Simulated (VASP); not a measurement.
# RbLuO2 (R-3m) in VASP: notebook, part 2 of 3

VASP 6.6.1.

### 3 Electric field gradients, PBEsol (15.34 Å³/atom)

This run uses another cell than the first one, of 15.34 Å³/atom.

The input, INCAR:

```
SYSTEM = RbLuO2
PREC = Accurate ; ENCUT = 520
EDIFF = 1E-8 ; ISMEAR = -1
SIGMA = 0.03 ; LREAL = .FALSE.
LASPH = .TRUE. ; NELM = 80
ALGO = Normal ; ISIF = 2
LWAVE = .FALSE. ; LCHARG = .FALSE.
GGA = PS ; LEFG = .TRUE.
NBANDS = 31
```

The input, KPOINTS:

```
Automatic mesh
0
G
  10 10 10
  0 0 0
```

The input, POSCAR:

```
RbLuO2
1.0
    1.6770249852      0.9682308266      6.2970582082
   -1.6770249852      0.9682308266      6.2970582082
    0.0000000000     -1.9364616533      6.2970582082
Rb Lu O
1 1 2
Direct
    0.0000000000      0.0000000000      0.0000000000
    0.5000000000      0.5000000000      0.5000000000
    0.2230000000      0.2230000000      0.2230000000
    0.7770000000      0.7770000000      0.7770000000
```

Potentials or basis: VASP PAW PBE potentials, release 64 (Rb_sv, Lu, O).

Command:

```
cat potpaw_PBE.64/Rb_sv/POTCAR potpaw_PBE.64/Lu/POTCAR potpaw_PBE.64/O/POTCAR > POTCAR
mpirun -np 1 vasp_std > vasp.out
```

OUTCAR:

```text
SYSTEM = RbLuO2
   PREC = Accurate
   ENCUT = 520
   EDIFF = 1E-8
   ISMEAR = -1
   LREAL = .FALSE.
   LASPH = .TRUE.
   NELM = 80
   ISIF = 2
   GGA = PS

 ion  position               nearest neighbor table
   1  0.000  0.000  0.000-   4 2.85   4 2.85   3 2.85   3 2.85   4 2.85   3 2.85   2 3.70   2 3.70
                             2 3.70   2 3.70   2 3.70   2 3.70
   2  0.500  0.500  0.500-   3 2.21   4 2.21   3 2.21   3 2.21   4 2.21   4 2.21   1 3.70   1 3.70
                             1 3.70   1 3.70   1 3.70   1 3.70
   3  0.223  0.223  0.223-   2 2.21   2 2.21   2 2.21   1 2.85   1 2.85   1 2.85
   4  0.777  0.777  0.777-   2 2.21   2 2.21   2 2.21   1 2.85   1 2.85   1 2.85

  LATTYP: Found a trigonal (rhomboedric) cell.
 ALAT       =     6.5880821042
 COS(alpha) =     0.8704041616

  Lattice vectors:

 A1 = (   1.6770249852,   0.9682308266,   6.2970582082)
 A2 = (  -1.6770249852,   0.9682308266,   6.2970582082)
 A3 = (   0.0000000000,  -1.9364616533,   6.2970582082)

Analysis of symmetry for initial positions (statically):
=====================================================================
 Subroutine PRICEL returns:
 Original cell was already a primitive cell.

 Routine SETGRP: Setting up the symmetry group for a
 trigonal (rhombohedral) supercell.

 Subroutine GETGRP returns: Found 12 space group operations
 (whereof 12 operations were pure point group operations)
 out of a pool of 12 trial point group operations.

The static configuration has the point symmetry D_3d.

Analysis of symmetry for dynamics (positions and initial velocities):
=====================================================================
 Subroutine PRICEL returns:
 Original cell was already a primitive cell.

 Routine SETGRP: Setting up the symmetry group for a
 trigonal (rhombohedral) supercell.

 Subroutine GETGRP returns: Found 12 space group operations
 (whereof 12 operations were pure point group operations)
 out of a pool of 12 trial point group operations.

The dynamic configuration has the point symmetry D_3d.

 Subroutine INISYM returns: Found 12 space group operations
 (whereof 12 operations are pure point group operations),
 and found     1 'primitive' translations

----------------------------------------------------------------------------------------

                                     Primitive cell

  volume of cell :      61.3490

  direct lattice vectors                    reciprocal lattice vectors
     1.677024985  0.968230827  6.297058208     0.298147019  0.172135262  0.052934771
    -1.677024985  0.968230827  6.297058208    -0.298147019  0.172135262  0.052934771
     0.000000000 -1.936461653  6.297058208     0.000000000 -0.344270523  0.052934771

  length of vectors
     6.588082104  6.588082104  6.588082104     0.348316355  0.348316355  0.348316355

  position of ions in fractional coordinates (direct lattice)
     0.000000000  0.000000000  0.000000000
     0.500000000  0.500000000  0.500000000
     0.223000000  0.223000000  0.223000000
     0.777000000  0.777000000  0.777000000

  ion indices of the primitive-cell ions
   primitive index   ion index
                 1           1
                 2           2
                 3           3
                 4           4
[... 89 lines left out ...]
   IALGO  =     38    algorithm
   IMIX   =      4    mixing-type and parameters
     AMIX     =   0.40;   BMIX     =  1.00
     AMIX_MAG =   1.60;   BMIX_MAG =  1.00
  volume/ion in A,a.u.               =      15.34       103.50
  Fermi-wavevector in a.u.,A,eV,Ry     =   1.487276  2.810545 30.095960  2.211991
  Thomas-Fermi vector in A             =   2.600457
   LORBIT       =      0    0 simple, 1 ext, 2 COOP (PROOUT), +10 PAW based schemes
   GGA     = PS    functional components
   LHFCALC =     F    Hartree Fock is set to
   AEXX    =    0.0000 exact exchange contribution
   IVDW    =     0    specifies the selected vdW correction
   LEPSILON=     F    determine dielectric tensor
   LRPA    =     F    only Hartree local field effects (RPA)
 non-spin polarized calculation
  energy-cutoff  :      520.00
  volume of cell :       61.35
 maximum number of plane-waves:      1679
 NGX is ok and might be reduce to    50
   NGX = 25   NGY = 25   NGZ = 25

 number of electron      46.0000003 magnetization

 Free energy of the ion-electron system (eV)
  ---------------------------------------------------
  ext. energy  EPLUGINS =         0.00000000
  ---------------------------------------------------
  free energy    TOTEN  =       -27.25660467 eV

  energy without entropy =      -27.25660467  energy(sigma->0) =      -27.25660467

 E-fermi :   2.3812     XC(G=0): -11.0702

 val. band max:        1.7880522323   @ k =   0.0000   0.0000   0.0000
 cond. band min:       4.7821161751   @ k =   0.5000   0.5000  -0.0000
 fundamental gap:      2.9940639428
 Fermi energy:         2.3812392899

 k-point     1 :       0.0000    0.0000    0.0000
  band No.  band energies     occupation
      1     -51.2849      2.00000
      2     -24.4837      2.00000
      3     -22.4983      2.00000
      4     -21.8023      2.00000
      5     -21.8023      2.00000
      6     -14.8148      2.00000
[... 805 lines left out ...]
     30      10.8553      0.00000
     31      12.3733      0.00000

 [... further k-points ...]

------------------------ aborting loop because EDIFF is reached ----------------------------------------

  FORCE on cell =-STRESS in cart. coord.  units (eV):
  Direction    XX          YY          ZZ          XY          YZ          ZX
  --------------------------------------------------------------------------------------
  -------------------------------------------------------------------------------------
  Total        2.4713981      2.4713981      2.7619393      0.0000000     -0.0000000      0.0000000
  in kB       64.5425161     64.5425161     72.1302302      0.0000000     -0.0000000      0.0000000
  external PRESSURE =      67.0717541 kB  Pullay stress =       0.0000000 kB

 VOLUME and BASIS-vectors are now :
 -----------------------------------------------------------------------------
  energy-cutoff  :      520.00
  volume of cell :       61.35
      direct lattice vectors                 reciprocal lattice vectors
     1.677024985  0.968230827  6.297058208     0.298147019  0.172135262  0.052934771
    -1.677024985  0.968230827  6.297058208    -0.298147019  0.172135262  0.052934771
     0.000000000 -1.936461653  6.297058208     0.000000000 -0.344270523  0.052934771

 POSITION                                       TOTAL-FORCE (eV/Angst)
 -----------------------------------------------------------------------------------
      0.00000      0.00000      0.00000         0.000000      0.000000      0.000000
      0.00000     -0.00000      9.44559         0.000000      0.000000      0.000000
      0.00000     -0.00000      4.21273         0.000000     -0.000000      0.906956
      0.00000     -0.00000     14.67844         0.000000      0.000000     -0.906956
 -----------------------------------------------------------------------------------
    total drift:                                0.000000      0.000000      0.000000

  FREE ENERGIE OF THE ION-ELECTRON SYSTEM (eV)
  ---------------------------------------------------
  free  energy   TOTEN  =       -27.2566046745 eV

  energy  without entropy=      -27.2566046745  energy(sigma->0) =      -27.25660467

 Electric field gradients (V/A^2)
---------------------------------------------------------------------
 ion       V_xx      V_yy      V_zz      V_xy      V_xz      V_yz
---------------------------------------------------------------------
   1      59.274    59.274  -118.548     0.000    -0.000     0.000
   2    -116.684  -116.684   233.368     0.000     0.000     0.000
   3       0.135     0.135    -0.270    -0.000    -0.000     0.000
   4       0.135     0.135    -0.270     0.000     0.000     0.000
---------------------------------------------------------------------

 Electric field gradients after diagonalization (V/A^2)
 (convention: |V_zz| > |V_xx| > |V_yy|)
----------------------------------------------------------------------
 ion       V_xx      V_yy      V_zz     asymmetry (V_yy - V_xx)/ V_zz
----------------------------------------------------------------------
   1      59.274    59.274  -118.548       0.000
   2    -116.684  -116.684   233.368       0.000
   3       0.135     0.135    -0.270       0.000
   4       0.135     0.135    -0.270       0.000
----------------------------------------------------------------------

           NMR quadrupolar parameters

 Cq : quadrupolar parameter    Cq=e*Q*V_zz/h
 eta: asymmetry parameters     (V_yy - V_xx)/ V_zz
 Q  : nuclear electric quadrupole moment in mb (millibarn)
----------------------------------------------------------------------
 ion       Cq(MHz)       eta       Q (mb)
----------------------------------------------------------------------
   1      -0.287       0.000       1.000
   2       0.564       0.000       1.000
   3      -0.001       0.000       1.000
   4      -0.001       0.000       1.000
----------------------------------------------------------------------
```

It took 32 min on 1 thread of AMD EPYC 9755, shared host; peak memory 0.47 GiB.

Results:

| Item | Value |
| --- | --- |
| Free energy | -27.2566 eV |
| Pressure | 6.7 GPa |
| Largest force | 0.907 eV/Å |
| Band gap on the k mesh | 2.99 eV (least direct gap 3.29 eV) |
| Largest electric field gradient by atom | Rb -118.5; Lu +233.4; O -0.3 V/Å² |

Forces in eV/Å, atoms in the order of the input:
```
Rb   0.000  0.000  0.000
Lu   0.000  0.000  0.000
O    0.000  0.000  0.907
O    0.000  0.000 -0.907
```

Stress tensor (GPa, compression positive):
```
6.45 0.00 0.00
0.00 6.45 0.00
0.00 0.00 7.21
```

Electric field gradients, principal values (V/Å²):
```
atom     least    middle  greatest (by size)
1 Rb    59.274    59.274            -118.548
2 Lu  -116.684  -116.684             233.368
 3 O     0.135     0.135              -0.270
 4 O     0.135     0.135              -0.270
```

Caveat: the cell stands under pressure; without QUAD_EFG the Cq values of the log hold for a quadrupole moment of 1 mb, not for the nuclei; the PAW data sets were made with another functional, which shifts forces and pressure a little; spin-orbit coupling is left out, which moves the levels of the heavy elements.

### 4 Electric field gradients, PBEsol (15.82 Å³/atom)

This run uses another cell than the first one, of 15.82 Å³/atom.

The input, INCAR:

```
  ALGO = Normal
  EDIFF = 1E-8
  ENCUT = 520
  GGA = PS
  ISIF = 2
  ISMEAR = -1
  LASPH = T
  LCHARG = F
  LEFG = T
  LREAL = F
  LWAVE = F
  NBANDS = 31
  NELM = 60
  PREC = Accurate
  SIGMA = 0.03
```

The input, KPOINTS:

```
k-points
0
Gamma
  10 10 10
```

The input, POSCAR:

```
RbLuO2
1.0
    1.6943151215      0.9782132915      6.3619809108
   -1.6943151215      0.9782132915      6.3619809108
    0.0000000000     -1.9564265829      6.3619809108
Rb Lu O
1 1 2
Direct
    0.0000000000      0.0000000000      0.0000000000
    0.5000000000      0.5000000000      0.5000000000
    0.2230000000      0.2230000000      0.2230000000
    0.7770000000      0.7770000000      0.7770000000
```

Potentials or basis: VASP PAW PBE potentials, release 64 (Rb_sv, Lu, O).

Command:

```
cat potpaw_PBE.64/Rb_sv/POTCAR potpaw_PBE.64/Lu/POTCAR potpaw_PBE.64/O/POTCAR > POTCAR
mpirun -np 1 vasp_std > vasp.out
```

OUTCAR:

```text
EDIFF = 1E-8
   ENCUT = 520
   GGA = PS
   ISIF = 2
   ISMEAR = -1
   LASPH = T
   LREAL = F
   NELM = 60
   PREC = Accurate

 ion  position               nearest neighbor table
   1  0.000  0.000  0.000-   4 2.87   3 2.87   4 2.87   4 2.87   3 2.87   3 2.87   2 3.73   2 3.73
                             2 3.73   2 3.73   2 3.73   2 3.73
   2  0.500  0.500  0.500-   3 2.23   4 2.23   3 2.23   3 2.23   4 2.23   4 2.23   1 3.73   1 3.73
                             1 3.73   1 3.73   1 3.73   1 3.73
   3  0.223  0.223  0.223-   2 2.23   2 2.23   2 2.23   1 2.87   1 2.87   1 2.87
   4  0.777  0.777  0.777-   2 2.23   2 2.23   2 2.23   1 2.87   1 2.87   1 2.87

  LATTYP: Found a trigonal (rhomboedric) cell.
 ALAT       =     6.6560052647
 COS(alpha) =     0.8704041616

  Lattice vectors:

 A1 = (   1.6943151215,   0.9782132915,   6.3619809108)
 A2 = (  -1.6943151215,   0.9782132915,   6.3619809108)
 A3 = (   0.0000000000,  -1.9564265829,   6.3619809108)

Analysis of symmetry for initial positions (statically):
=====================================================================
 Subroutine PRICEL returns:
 Original cell was already a primitive cell.

 Routine SETGRP: Setting up the symmetry group for a
 trigonal (rhombohedral) supercell.

 Subroutine GETGRP returns: Found 12 space group operations
 (whereof 12 operations were pure point group operations)
 out of a pool of 12 trial point group operations.

The static configuration has the point symmetry D_3d.

Analysis of symmetry for dynamics (positions and initial velocities):
=====================================================================
 Subroutine PRICEL returns:
 Original cell was already a primitive cell.

 Routine SETGRP: Setting up the symmetry group for a
[... 987 lines left out ...]
  --------------------------------------------------------------------------------------
  -------------------------------------------------------------------------------------
  Total        0.9256000      0.9256000      1.4570528      0.0000000      0.0000000      0.0000000
  in kB       23.4402684     23.4402684     36.8989924      0.0000000      0.0000000      0.0000000
  external PRESSURE =      27.9265097 kB  Pullay stress =       0.0000000 kB

 VOLUME and BASIS-vectors are now :
 -----------------------------------------------------------------------------
  energy-cutoff  :      520.00
  volume of cell :       63.27
      direct lattice vectors                 reciprocal lattice vectors
     1.694315122  0.978213292  6.361980911     0.295104490  0.170378657  0.052394582
    -1.694315122  0.978213292  6.361980911    -0.295104490  0.170378657  0.052394582
     0.000000000 -1.956426583  6.361980911     0.000000000 -0.340757314  0.052394582

 POSITION                                       TOTAL-FORCE (eV/Angst)
 -----------------------------------------------------------------------------------
      0.00000      0.00000      0.00000         0.000000     -0.000000     -0.000000
      0.00000      0.00000      9.54297         0.000000     -0.000000      0.000000
      0.00000      0.00000      4.25617         0.000000      0.000000      0.661059
      0.00000      0.00000     14.82978         0.000000     -0.000000     -0.661059
 -----------------------------------------------------------------------------------
    total drift:                                0.000000      0.000000      0.000000

  FREE ENERGIE OF THE ION-ELECTRON SYSTEM (eV)
  ---------------------------------------------------
  free  energy   TOTEN  =       -27.3146851079 eV

  energy  without entropy=      -27.3146851079  energy(sigma->0) =      -27.31468511

 Electric field gradients (V/A^2)
---------------------------------------------------------------------
 ion       V_xx      V_yy      V_zz      V_xy      V_xz      V_yz
---------------------------------------------------------------------
   1      57.074    57.074  -114.148    -0.000    -0.000    -0.000
   2    -112.259  -112.259   224.518    -0.000    -0.000    -0.000
   3       0.421     0.421    -0.841    -0.000    -0.000    -0.000
   4       0.421     0.421    -0.841     0.000     0.000    -0.000
---------------------------------------------------------------------

 Electric field gradients after diagonalization (V/A^2)
 (convention: |V_zz| > |V_xx| > |V_yy|)
----------------------------------------------------------------------
 ion       V_xx      V_yy      V_zz     asymmetry (V_yy - V_xx)/ V_zz
----------------------------------------------------------------------
   1      57.074    57.074  -114.148       0.000
   2    -112.259  -112.259   224.518       0.000
   3       0.421     0.421    -0.841       0.000
   4       0.421     0.421    -0.841       0.000
----------------------------------------------------------------------

           NMR quadrupolar parameters

 Cq : quadrupolar parameter    Cq=e*Q*V_zz/h
 eta: asymmetry parameters     (V_yy - V_xx)/ V_zz
 Q  : nuclear electric quadrupole moment in mb (millibarn)
----------------------------------------------------------------------
 ion       Cq(MHz)       eta       Q (mb)
----------------------------------------------------------------------
   1      -0.276       0.000       1.000
   2       0.543       0.000       1.000
   3      -0.002       0.000       1.000
   4      -0.002       0.000       1.000
----------------------------------------------------------------------
```

OSZICAR:

```text
N       E                     dE             d eps       ncg     rms          rms(c)
DAV:   1     0.351894275596E+03    0.35189E+03   -0.20290E+04 10519   0.446E+03
DAV:   2     0.103787413559E+02   -0.34152E+03   -0.31754E+03  9247   0.678E+02
DAV:   3    -0.288847763869E+02   -0.39264E+02   -0.38644E+02  8651   0.136E+02
DAV:   4    -0.317811942107E+02   -0.28964E+01   -0.28852E+01 11987   0.307E+01
DAV:   5    -0.318386558443E+02   -0.57462E-01   -0.57436E-01  9531   0.371E+00    0.142E+01
DAV:   6    -0.274301123129E+02    0.44085E+01   -0.15264E+01 11032   0.542E+01    0.821E+00
DAV:   7    -0.274228039709E+02    0.73083E-02   -0.23061E+00 11068   0.248E+01    0.509E+00
DAV:   8    -0.273773294188E+02    0.45475E-01   -0.12444E+00 11652   0.269E+01    0.185E+00
DAV:   9    -0.273079757529E+02    0.69354E-01   -0.38045E-01 12195   0.154E+01    0.592E-01
DAV:  10    -0.273143019144E+02   -0.63262E-02   -0.86429E-02  8397   0.165E+00    0.196E-01
DAV:  11    -0.273147100508E+02   -0.40814E-03   -0.24458E-03 11731   0.761E-01    0.599E-02
DAV:  12    -0.273146921197E+02    0.17931E-04   -0.28188E-04 10488   0.224E-01    0.327E-02
DAV:  13    -0.273146842094E+02    0.79103E-05   -0.57617E-05 11278   0.126E-01    0.103E-02
DAV:  14    -0.273146858869E+02   -0.16776E-05   -0.88160E-06 11198   0.531E-02    0.704E-03
DAV:  15    -0.273146850381E+02    0.84877E-06   -0.55952E-06 12346   0.772E-02    0.153E-03
DAV:  16    -0.273146851285E+02   -0.90326E-07   -0.12381E-06 10365   0.141E-02    0.134E-03
DAV:  17    -0.273146851124E+02    0.16031E-07   -0.10688E-07 10260   0.222E-03    0.602E-04
DAV:  18    -0.273146851079E+02    0.45802E-08   -0.62450E-09  5441   0.168E-03
   1 F= -.27314685E+02 E0= -.27314685E+02  d E =-.857267E-12
```

It took 32 min on 1 thread of AMD EPYC 9755, shared host; peak memory 0.48 GiB.

Results:

```yaml
Free_energy: -27.3147 eV
Pressure: 2.8 GPa
Largest_force: 0.661 eV/Å
Band_gap_on_the_k_mesh: 3.09 eV (least direct gap 3.29 eV)
Largest_electric_field_gradient_by_atom: Rb -114.1; Lu +224.5; O -0.8 V/Å²
```

Forces on the atoms (eV/Å):
```
Rb   0.000  0.000  0.000
Lu   0.000  0.000  0.000
O    0.000  0.000  0.661
O    0.000  0.000 -0.661
```

Stress tensor (GPa, compression positive):
```
2.34 0.00 0.00
0.00 2.34 0.00
0.00 0.00 3.69
```

Levels at points of the mesh, in eV from the valence-band top:
```tsv
k point	band 21	band 22	band 23	band 24	band 25	band 26
(0.00, 0.00, 0.00)	-0.10	0.00	0.00	3.29	4.90	6.18
(0.50, 0.00, 0.00)	-1.37	-0.68	-0.61	4.11	4.83	6.99
(0.50, 0.50, 0.00)	-1.33	-0.51	-0.29	3.09	6.07	6.55
(0.50, 0.50, 0.50)	-0.64	-0.07	-0.07	3.99	5.24	6.45
```

Electric field gradients, principal values (V/Å²):
| atom | least | middle | greatest (by size) |
| --- | --- | --- | --- |
| 1 Rb | 57.074 | 57.074 | -114.148 |
| 2 Lu | -112.259 | -112.259 | 224.518 |
| 3 O | 0.421 | 0.421 | -0.841 |
| 4 O | 0.421 | 0.421 | -0.841 |

Caveat: without QUAD_EFG the Cq values of the log hold for a quadrupole moment of 1 mb, not for the nuclei; the PAW data sets were made with another functional, which shifts forces and pressure a little; spin-orbit coupling is left out, which moves the levels of the heavy elements. A k mesh can miss the band edges.

[end of part 2 of 3]
